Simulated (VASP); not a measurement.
# CdPbS2 (P4/mmm) in VASP: notebook

One crystal, CdPbS2, is run at these levels: r2SCAN; tasks: single point.

Program: VASP 6.6.1. These are calculated values, not measurements. Logs are shortened: lines on timing, memory, paths and dates and some standing lists are left out, and cuts for length are marked.

## 1. The structure

Symmetry: P4/mmm, No. 123, tetragonal system. Conventional cell: a = 4.055 Å, b = 4.055 Å, c = 5.742 Å, α = 90.00°, β = 90.00°, γ = 90.00°. Cd (site symmetry 4/mmm) has 6 S at 2.87 Å as nearest neighbours. Around Pb (site symmetry 4/mmm) lie 6 S at 2.87 Å. S (site symmetry 4/mmm) has 4 Pb at 2.87 Å and 2 Cd at 2.87 Å as nearest neighbours. S (site symmetry 4/mmm) has 4 Cd at 2.87 Å and 2 Pb at 2.87 Å as nearest neighbours.

The cell comes from a database or a generator and needn't be the stable form of this composition.

## 2. Single point, r2SCAN

File POSCAR:

```
CdPbS2
1.0
    4.0548822384      0.0000000000      0.0000000000
    0.0000000000      4.0548822384      0.0000000000
    0.0000000000      0.0000000000      5.7424592184
Cd Pb S
1 1 2
Direct
    0.0000000000      0.0000000000      0.0000000000
    0.5000000000      0.5000000000      0.5000000000
    0.0000000000      0.0000000000      0.5000000000
    0.5000000000      0.5000000000      0.0000000000
```

File INCAR.step1:

```
PREC = Accurate
ENCUT = 520
ISMEAR = -1
SIGMA = 0.01
LREAL = F
LASPH = T
NELM = 100
NBANDS = 27
GGA = PE
ALGO = Normal
EDIFF = 1E-4
LWAVE = T
LCHARG = F
```

File INCAR.step2:

```
PREC = Accurate
ENCUT = 520
EDIFF = 1E-6
ISMEAR = -1
SIGMA = 0.01
LREAL = F
LASPH = T
NELM = 100
ALGO = Normal
ISIF = 2
LWAVE = F
LCHARG = F
METAGGA = R2SCAN
LMIXTAU = T
NBANDS = 27
ISTART = 1
```

File KPOINTS:

```
Automatic mesh
0
Gamma
  4 4 3
```

Potentials or basis: VASP PAW PBE potentials, release 64 (Cd, Pb_d, S).

Run with:

```
$ cat potpaw_PBE.64/Cd/POTCAR potpaw_PBE.64/Pb_d/POTCAR potpaw_PBE.64/S/POTCAR > POTCAR
$ cp INCAR.step1 INCAR
$ mpirun -np 1 vasp_std > vasp.out
$ cp INCAR.step2 INCAR
$ mpirun -np 1 vasp_std > vasp.out
```

OUTCAR:

```text
PREC = Accurate
   ENCUT = 520
   EDIFF = 1E-6
   ISMEAR = -1
   LREAL = F
   LASPH = T
   NELM = 100
   ISIF = 2
   METAGGA = R2SCAN
   ISTART = 1

 ion  position               nearest neighbor table
   1  0.000  0.000  0.000-   4 2.87   4 2.87   4 2.87   4 2.87   3 2.87   3 2.87
   2  0.500  0.500  0.500-   3 2.87   3 2.87   3 2.87   3 2.87   4 2.87   4 2.87
   3  0.000  0.000  0.500-   2 2.87   2 2.87   2 2.87   2 2.87   1 2.87   1 2.87
   4  0.500  0.500  0.000-   1 2.87   1 2.87   1 2.87   1 2.87   2 2.87   2 2.87

  LATTYP: Found a simple tetragonal cell.
 ALAT       =     4.0548822384
 C/A-ratio  =     1.4161839681

  Lattice vectors:

 A1 = (   4.0548822384,   0.0000000000,   0.0000000000)
 A2 = (   0.0000000000,   4.0548822384,   0.0000000000)
 A3 = (   0.0000000000,   0.0000000000,   5.7424592184)

Analysis of symmetry for initial positions (statically):
=====================================================================
 Subroutine PRICEL returns:
 Original cell was already a primitive cell.

 Routine SETGRP: Setting up the symmetry group for a
 simple tetragonal supercell.

 Subroutine GETGRP returns: Found 16 space group operations
 (whereof 16 operations were pure point group operations)
 out of a pool of 16 trial point group operations.

The static configuration has the point symmetry D_4h.

Analysis of symmetry for dynamics (positions and initial velocities):
=====================================================================
 Subroutine PRICEL returns:
 Original cell was already a primitive cell.

 Routine SETGRP: Setting up the symmetry group for a
 simple tetragonal supercell.

 Subroutine GETGRP returns: Found 16 space group operations
 (whereof 16 operations were pure point group operations)
 out of a pool of 16 trial point group operations.

The dynamic configuration has the point symmetry D_4h.

 Subroutine INISYM returns: Found 16 space group operations
 (whereof 16 operations are pure point group operations),
 and found     1 'primitive' translations

----------------------------------------------------------------------------------------

                                     Primitive cell

  volume of cell :      94.4179

  direct lattice vectors                    reciprocal lattice vectors
[... 75 lines left out ...]
   LASPH  =      T    aspherical Exc in radial PAW
   ENCUT  =  520.0 eV  38.22 Ry    6.18 a.u.   7.54  7.54 10.68*2*pi/ulx,y,z
   NELM   =    100;   NELMIN=  2; NELMDL=  0     # of ELM steps
   EDIFF  = 0.1E-05   stopping-criterion for ELM
   LREAL  =      F    real-space projection
   EDIFFG = 0.1E-04   stopping-criterion for IOM
   NSW    =      0    number of steps for IOM
   IBRION =     -1    ionic relax: 0-MD 1-quasi-New 2-CG
   NFREE  =      0    steps in history (QN), initial steepest desc. (CG)
   ISIF   =      2    stress and relaxation
   ISYM   =      2    0-nonsym 1-usesym 2-fastsym
   POTIM  = 0.5000    time-step for ionic-motion
   TEBEG  =    0.0;   TEEND  =   0.0 temperature during run
   PSTRESS=    0.0 pullay stress
   NELECT =      38.0000    total number of electrons
   NUPDOWN=      -1.0000    fix difference up-down
   EMIN   =  10.00;   EMAX   =-10.00  energy-range for DOS
   EFERMI =   0.00;   METHOD = LEGACY
   ISMEAR =    -1;   SIGMA  =   0.01  broadening in eV -4-tet -1-fermi 0-gaus
   EFERMI_NEDOS =   21; number of points for ismear=-14 and -15
   IALGO  =     38    algorithm
   IMIX   =      4    mixing-type and parameters
     AMIX     =   0.40;   BMIX     =  1.00
     AMIX_MAG =   1.60;   BMIX_MAG =  1.00
  volume/ion in A,a.u.               =      23.60       159.29
  Fermi-wavevector in a.u.,A,eV,Ry     =   1.208698  2.284108 19.877451  1.460951
  Thomas-Fermi vector in A             =   2.344298
   LORBIT       =      0    0 simple, 1 ext, 2 COOP (PROOUT), +10 PAW based schemes
   METAGGA = R2SCAN    functional components
   LHFCALC =     F    Hartree Fock is set to
   AEXX    =    0.0000 exact exchange contribution
   IVDW    =     0    specifies the selected vdW correction
   LEPSILON=     F    determine dielectric tensor
   LRPA    =     F    only Hartree local field effects (RPA)
 non-spin polarized calculation
  energy-cutoff  :      520.00
  volume of cell :       94.42
 maximum number of plane-waves:      2570
   NGX = 15   NGY = 15   NGZ = 21

 number of electron      37.9999989 magnetization

 Free energy of the ion-electron system (eV)
  ---------------------------------------------------
  ext. energy  EPLUGINS =         0.00000000
  ---------------------------------------------------
  free energy    TOTEN  =       -94.88195827 eV

  energy without entropy =      -94.88080303  energy(sigma->0) =      -94.88138065

 E-fermi :   4.8424     XC(G=0): -10.5017

 val. band max:        4.8424350996   @ k =   0.5000   0.0000   0.3333
 cond. band min:       5.7209821970   @ k =   0.5000   0.2500   0.0000
 fundamental gap:      0.8785470974
 Fermi energy:         4.8424350996

 k-point     1 :       0.0000    0.0000    0.0000
  band No.  band energies     occupation
      1     -12.7115      2.00000
      2     -12.6151      2.00000
      3     -12.5671      2.00000
      4     -12.5292      2.00000
      5     -12.5292      2.00000
      6      -9.6603      2.00000
[... 349 lines left out ...]
     26      11.3065      0.00000
     27      14.0099      0.00000

------------------------ aborting loop because EDIFF is reached ----------------------------------------

  FORCE on cell =-STRESS in cart. coord.  units (eV):
  Direction    XX          YY          ZZ          XY          YZ          ZX
  --------------------------------------------------------------------------------------
  -------------------------------------------------------------------------------------
  Total        0.0733251      0.0733251     -0.6570747      0.0000000      0.0000000     -0.0000000
  in kB        1.2442526      1.2442526    -11.1498981      0.0000000      0.0000000     -0.0000000
  external PRESSURE =      -2.8871310 kB  Pullay stress =       0.0000000 kB

 VOLUME and BASIS-vectors are now :
 -----------------------------------------------------------------------------
  energy-cutoff  :      520.00
  volume of cell :       94.42
      direct lattice vectors                 reciprocal lattice vectors
     4.054882238  0.000000000  0.000000000     0.246616287  0.000000000  0.000000000
     0.000000000  4.054882238  0.000000000     0.000000000  0.246616287  0.000000000
     0.000000000  0.000000000  5.742459218     0.000000000  0.000000000  0.174141420

 POSITION                                       TOTAL-FORCE (eV/Angst)
 -----------------------------------------------------------------------------------
      0.00000      0.00000      0.00000         0.000000      0.000000      0.000000
      2.02744      2.02744      2.87123         0.000000      0.000000      0.000000
      0.00000      0.00000      2.87123         0.000000      0.000000      0.000000
      2.02744      2.02744      0.00000         0.000000      0.000000      0.000000
 -----------------------------------------------------------------------------------
    total drift:                                0.000000      0.000000      0.000000

  FREE ENERGIE OF THE ION-ELECTRON SYSTEM (eV)
  ---------------------------------------------------
  free  energy   TOTEN  =       -94.8819582735 eV

  energy  without entropy=      -94.8808030282  energy(sigma->0) =      -94.88138065
```

It took 60 s on 1 thread of AMD EPYC 9R45 (Zen 5), shared host; peak memory 0.2 GiB.

What came out:

| Property | Result |
| --- | --- |
| Free energy | -94.8820 eV |
| Pressure | -0.3 GPa |
| Band gap on the k mesh | none (metal or under the smearing width) |

Caveat: the k mesh is coarse (spacing up to 0.39 Å⁻¹), so the values aren't converged; the PAW data sets were made with another functional, which shifts forces and pressure a little.

## 3. Single point, r2SCAN

This run uses another cell than the first one, of 26.19 Å³/atom, 1.110 times its volume.

File POSCAR:

```
CdPbS2
1.0
    4.1979020303      0.0000000000      0.0000000000
    0.0000000000      4.1979020303      0.0000000000
    0.0000000000      0.0000000000      5.9450015548
Cd Pb S
1 1 2
Direct
    0.0000000000      0.0000000000      0.0000000000
    0.5000000000      0.5000000000      0.5000000000
    0.0000000000      0.0000000000      0.5000000000
    0.5000000000      0.5000000000      0.0000000000
```

File INCAR.step1:

```
PREC     = Accurate       # precision mode
ENCUT    = 520            # plane-wave cutoff, eV
ISMEAR   = -1             # smearing method
SIGMA    = 0.01           # smearing width, eV
LREAL    = F              # projectors in reciprocal space
LASPH    = T              # aspherical terms in the spheres
NELM     = 100            # most SCF steps
NBANDS   = 27             # bands
GGA      = PE             # functional
ALGO     = Normal         # electronic algorithm
EDIFF    = 1E-4           # SCF threshold, eV
LWAVE    = T              # write WAVECAR
LCHARG   = F              # write CHGCAR
```

File INCAR.step2:

```
PREC     = Accurate       # precision mode
ENCUT    = 520            # plane-wave cutoff, eV
EDIFF    = 1E-6           # SCF threshold, eV
ISMEAR   = -1             # smearing method
SIGMA    = 0.01           # smearing width, eV
LREAL    = F              # projectors in reciprocal space
LASPH    = T              # aspherical terms in the spheres
NELM     = 100            # most SCF steps
ALGO     = Normal         # electronic algorithm
ISIF     = 2              # what is computed and relaxed
LWAVE    = F              # write WAVECAR
LCHARG   = F              # write CHGCAR
METAGGA  = R2SCAN         # meta-GGA
LMIXTAU  = T            
NBANDS   = 27             # bands
ISTART   = 1
```

KPOINTS is that of step 2.

Potentials or basis: VASP PAW PBE potentials, release 64 (Cd, Pb_d, S).

Run with:

```
$ cat potpaw_PBE.64/Cd/POTCAR potpaw_PBE.64/Pb_d/POTCAR potpaw_PBE.64/S/POTCAR > POTCAR
$ cp INCAR.step1 INCAR
$ mpirun -np 1 vasp_std > vasp.out
$ cp INCAR.step2 INCAR
$ mpirun -np 1 vasp_std > vasp.out
```

Run time: 81 s. Hardware: 1 thread of AMD EPYC 9R45 (Zen 5), shared host; peak memory 0.21 GiB.

It converged, with:

- Free energy: -94.6775 eV
- Pressure: -5.6 GPa
- Band gap on the k mesh: none (metal or under the smearing width)

Stress tensor (GPa, compression positive):
```
-5.34  0.00  0.00
 0.00 -5.34  0.00
 0.00  0.00 -6.12
```

Levels at points of the mesh, in eV from the Fermi level:
```tsv
k point	band 15	band 16	band 17	band 18	band 19	band 20	band 21	band 22	band 23	band 24
(0.00, 0.00, 0.00)	-2.94	-2.94	-1.69	-1.63	-1.63	-0.58	4.98	6.18	6.18	6.23
(0.50, 0.00, 0.00)	-3.33	-2.79	-1.64	-1.24	-0.34	1.79	3.04	3.19	4.08	5.05
(0.50, 0.50, 0.00)	-4.61	-3.14	-2.73	-2.73	-2.55	-0.52	5.03	5.03	6.38	6.38
```

Caveat: the k mesh is coarse (spacing up to 0.37 Å⁻¹), so the values aren't converged; the PAW data sets were made with another functional, which shifts forces and pressure a little. Spin-orbit coupling is left out, which matters for the levels of Pb.
